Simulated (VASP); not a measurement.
# Converging a slab model of a few sheets of MoS2, part 2 of 2

How far does the level below the vacuum of a few sheets of MoS2 depend on the numerical settings, and how far on the functional?

VASP 6.6.1, plane waves and PAW; the level of theory is named at each step.

So far, highest filled level below the vacuum (eV): step 2 (the base run, PBE) 5.48; step 11 (a lower cutoff, ENCUT 210, PBE) 5.48; step 12 (a lower cutoff, ENCUT 280, PBE) 5.48; step 13 (another smearing width, SIGMA 0.02, PBE) 5.48; step 15 (another level, functional LDA, disp none) 5.70.

## Step 17: Another level, functional RPBE, disp none

This step: RPBE, no spin polarisation; plane waves and PAW (S, Mo) (VASP 6.6.1).

INCAR reads:

```
SYSTEM = MoS2
PREC = Normal
ENCUT = 350
EDIFF = 1E-06
NELM = 120
ISMEAR = 0
SIGMA = 0.05
LREAL = .FALSE.
ALGO = Normal
GGA = RP
NBANDS = 24
LASPH = .TRUE.
LORBIT = 11
LWAVE = .FALSE.
LCHARG = .FALSE.
KPAR = 4
IDIPOL = 3
LDIPOL = .TRUE.
DIPOL = 0.5 0.5 0.5
LVHAR = .TRUE.
LVACPOTAV = .TRUE.
```

POSCAR reads:

```
MoS2
1.0
    3.1690000000      0.0000000000      0.0000000000
   -1.5845000000      2.7444345050      0.0000000000
    0.0000000000      0.0000000000     24.2922960000
S Mo
4 2
Direct
    0.3333333330      0.6666666670      0.6912601430
    0.3333333330      0.6666666670      0.5624005240
    0.6666666670      0.3333333330      0.4375994760
    0.6666666670      0.3333333330      0.3087398570
    0.6666666670      0.3333333330      0.6268303330
    0.3333333330      0.6666666670      0.3731696670
```

KPOINTS reads:

```
Automatic mesh
0
Gamma
9 9 1
0 0 0
```

Potentials, in the order of the species: S and Mo (PBE family, release 64).

Command:

```sh
$ mpirun -np 4 vasp_std
```

It took 14 s on 4 MPI ranks of AMD EPYC 7R43, shared host; peak memory 0.59 GiB; 52 s of CPU time.

Against the base run its depth below the vacuum changes by -0.08 eV.

## Step 18: Another level, functional optB88-vdW, disp nonlocal

This step: optB88-vdW, no spin polarisation; plane waves and PAW (S, Mo) (VASP 6.6.1).

Changes to INCAR since step 17:

```diff
@@ -9,5 +9,9 @@
 ALGO = Normal
-GGA = RP
+GGA = BO
+AGGAC = 0
+LUSE_VDW = .TRUE.
+PARAM1 = 0.1833333333
+PARAM2 = 0.22
+LASPH = .TRUE.
 NBANDS = 24
-LASPH = .TRUE.
 LORBIT = 11
```

POSCAR is that of step 17.

KPOINTS is that of step 17.

Command:

```sh
$ mpirun -np 4 vasp_std
```

The job ended after 62 s (4 MPI ranks; peak memory 1.4 GiB; 4.1 min of CPU time).

Against the base run its depth below the vacuum changes by +0.26 eV.

## Step 19: Another level, functional r2SCAN, disp none

This step: r2SCAN, no spin polarisation; plane waves and PAW (S, Mo) (VASP 6.6.1).

Changes to INCAR since step 18:

```diff
@@ -9,7 +9,3 @@
 ALGO = Normal
-GGA = BO
-AGGAC = 0
-LUSE_VDW = .TRUE.
-PARAM1 = 0.1833333333
-PARAM2 = 0.22
+METAGGA = R2SCAN
 LASPH = .TRUE.
```

POSCAR is that of step 18.

KPOINTS is that of step 18.

Command:

```sh
$ mpirun -np 4 vasp_std
```

Elapsed: 42 s, on 4 MPI ranks; peak memory 0.64 GiB.

Against the base run its depth below the vacuum changes by +0.19 eV.

## Step 20: The series together

Times are for 4 MPI ranks of AMD EPYC 7R43, shared host. The runs compared:

```csv
no.,functional,highest filled level below the vacuum (eV),time,memory (GiB)
1,LDA,5.700,10 s,0.51
2,PBEsol,5.505,14 s,0.61
3,RPBE,5.402,14 s,0.59
4,optB88-vdW,5.744,62 s,1.4
5,r2SCAN,5.676,42 s,0.64
```

## Step 21: With spin orbit coupling

This step: PBE, spin-orbit coupling, no spin polarisation; plane waves and PAW (S, Mo) (VASP 6.6.1).

For heavy elements spin-orbit coupling shifts the highest filled levels.

Changes to INCAR since step 19:

```diff
@@ -9,5 +9,10 @@
 ALGO = Normal
-METAGGA = R2SCAN
+GGA = PE
+LNONCOLLINEAR = .TRUE.
+MAGMOM = 0 0 0 0 0 0 0 0 0 0 0 0 0 0 0 0 0 0
+NBANDS = 48
+GGA_COMPAT = .FALSE.
 LASPH = .TRUE.
-NBANDS = 24
+LSORBIT = .TRUE.
+LMAXMIX = 4
 LORBIT = 11
```

POSCAR is that of step 19.

KPOINTS is that of step 19.

Command:

```sh
$ mpirun -np 4 vasp_ncl
```

It took 49 s on 4 MPI ranks; peak memory 1.4 GiB; 3.2 min of CPU time.

This step gave:

| Item | Value |
| --- | --- |
| free energy (TOTEN) | -43.58 eV |
| Fermi energy | 0.3833 eV |
| vacuum levels | 5.604, 5.604 eV |
| ionisation potentials of the upper and lower face | 5.478, 5.478 eV |
| electron affinities of the upper and lower face | 4.201, 4.201 eV |
| highest filled level below the vacuum | 5.478 eV |
| gap on the k-mesh | 1.277 eV |
| least direct gap on the k-mesh | 1.639 eV |

The spin moment in the PAW sphere vanishes on all atoms.

Against the base run its depth below the vacuum changes by -0.00 eV.

## Step 22: Cost and result by level

Times are for 4 MPI ranks of AMD EPYC 7R43, shared host. The runs compared:

```csv
no.,run,electronic cycles,bands,free energy (TOTEN) (eV),pressure (GPa),eigenvalues first band,time,memory (GiB)
1,base run,23,24,-43.55,0.6955,7,13 s,0.58
2,series over the cutoff,23,24,-43.38,-2.069,7,8 s,0.42
3,series over the cutoff,24,24,-43.51,0.3942,7,10 s,0.49
4,series over the smearing,23,24,-43.55,0.6955,7,13 s,0.58
5,series over the smearing,23,24,-43.55,0.6962,7,13 s,0.62
6,with spin orbit coupling,25,48,-43.58,0.6964,25,49 s,1.4
```

## Step 23: All runs together

This step: slab, study of settings, base PBE; plane waves and PAW (VASP 6.6.1).

This step runs nothing: it gathers the runs above.

Numbers from this step:

- highest filled level below the vacuum: 5.483 eV

Energies of other functionals are not comparable and are left out. All runs:

| change from the base run | level below the vacuum (eV) | shift (eV) | energy change (meV/atom) | core seconds |
| --- | --- | --- | --- | --- |
| base | 5.483 | 0 | 0 | 53.6 |
| mesh 3 x 3 | 5.492 | 0.009 | -7 | 27.2 |
| mesh 6 x 6 | 5.482 | -0.001 | 0.2 | 45.6 |
| mesh 12 x 12 | 5.482 | 0 | 0 | 71.2 |
| vacuum 5 A | - | - | -0.4 | 31.2 |
| vacuum 8 A | 5.465 | -0.018 | -0.1 | 36 |
| vacuum 24 A | 5.484 | 0.002 | 0.1 | 80 |
| cutoff 210 eV | 5.48 | -0.002 | 28 | 32 |
| cutoff 280 eV | 5.482 | 0 | 7.1 | 41.6 |
| smearing 0.02 eV | 5.483 | 0 | 0 | 52 |
| smearing 0.4 eV | 5.483 | 0 | 0.1 | 53.6 |
| LDA | 5.7 | 0.218 | - | 40.8 |
| PBEsol | 5.505 | 0.023 | - | 55.2 |
| RPBE | 5.402 | -0.081 | - | 55.2 |
| optB88-vdW | 5.744 | 0.262 | - | 248 |
| r2SCAN | 5.676 | 0.193 | - | 168 |
| spin-orbit coupling | 5.478 | -0.005 | - | 196 |

## Step 24: Summary of results

| Quantity | Value |
| --- | --- |
| highest filled level below the vacuum | 5.48 eV |

The base run puts the highest filled level 5.48 eV below the vacuum at the upper face. The meshes tried shift it by about 0.01 eV or less. Among the vacuum widths the largest shift is -0.02 eV (vacuum 8 A, at 0.67 times the cost). The lower cutoffs shift it by about 0.01 eV or less. The smearing widths shift it by about 0.01 eV or less. With vacuum 5 A no flat vacuum forms, so no level is given there, and the line on vacuum widths holds for the others alone. The functionals span 0.34 eV, from RPBE to optB88-vdW. The program warns that it found no field-free region at its default tolerance, also in runs whose level could not be checked against a flat part of the potential; that adds doubt to those levels. The thickness of the slab was not varied, and the small cell can't reconstruct. Costs come from a shared host, and the base run also writes a finer density of states, so small ratios mean little. All runs hold the atoms as cut and share one family of PAW data sets, so relaxation and each functional's own lattice are left out.

[Lines on the potential files, build, host, timing and source positions are cut from VASP's logs without a mark.]

[Logs are printed without paths, hosts, clocks, repeated set-up lines and the standing remarks that a program may print on its own settings, such as how far it seeks lower states.]

[Hosts, paths, dates, database ids (printed as entryN), source tags and the programs' standing remarks are cut or masked in the printed files.]

[Runs that stopped without an error message from VASP are left out.]

[In band tables of VASP the shares of atoms and orbitals are scaled to a sum of 1 inside the atoms' spheres.]
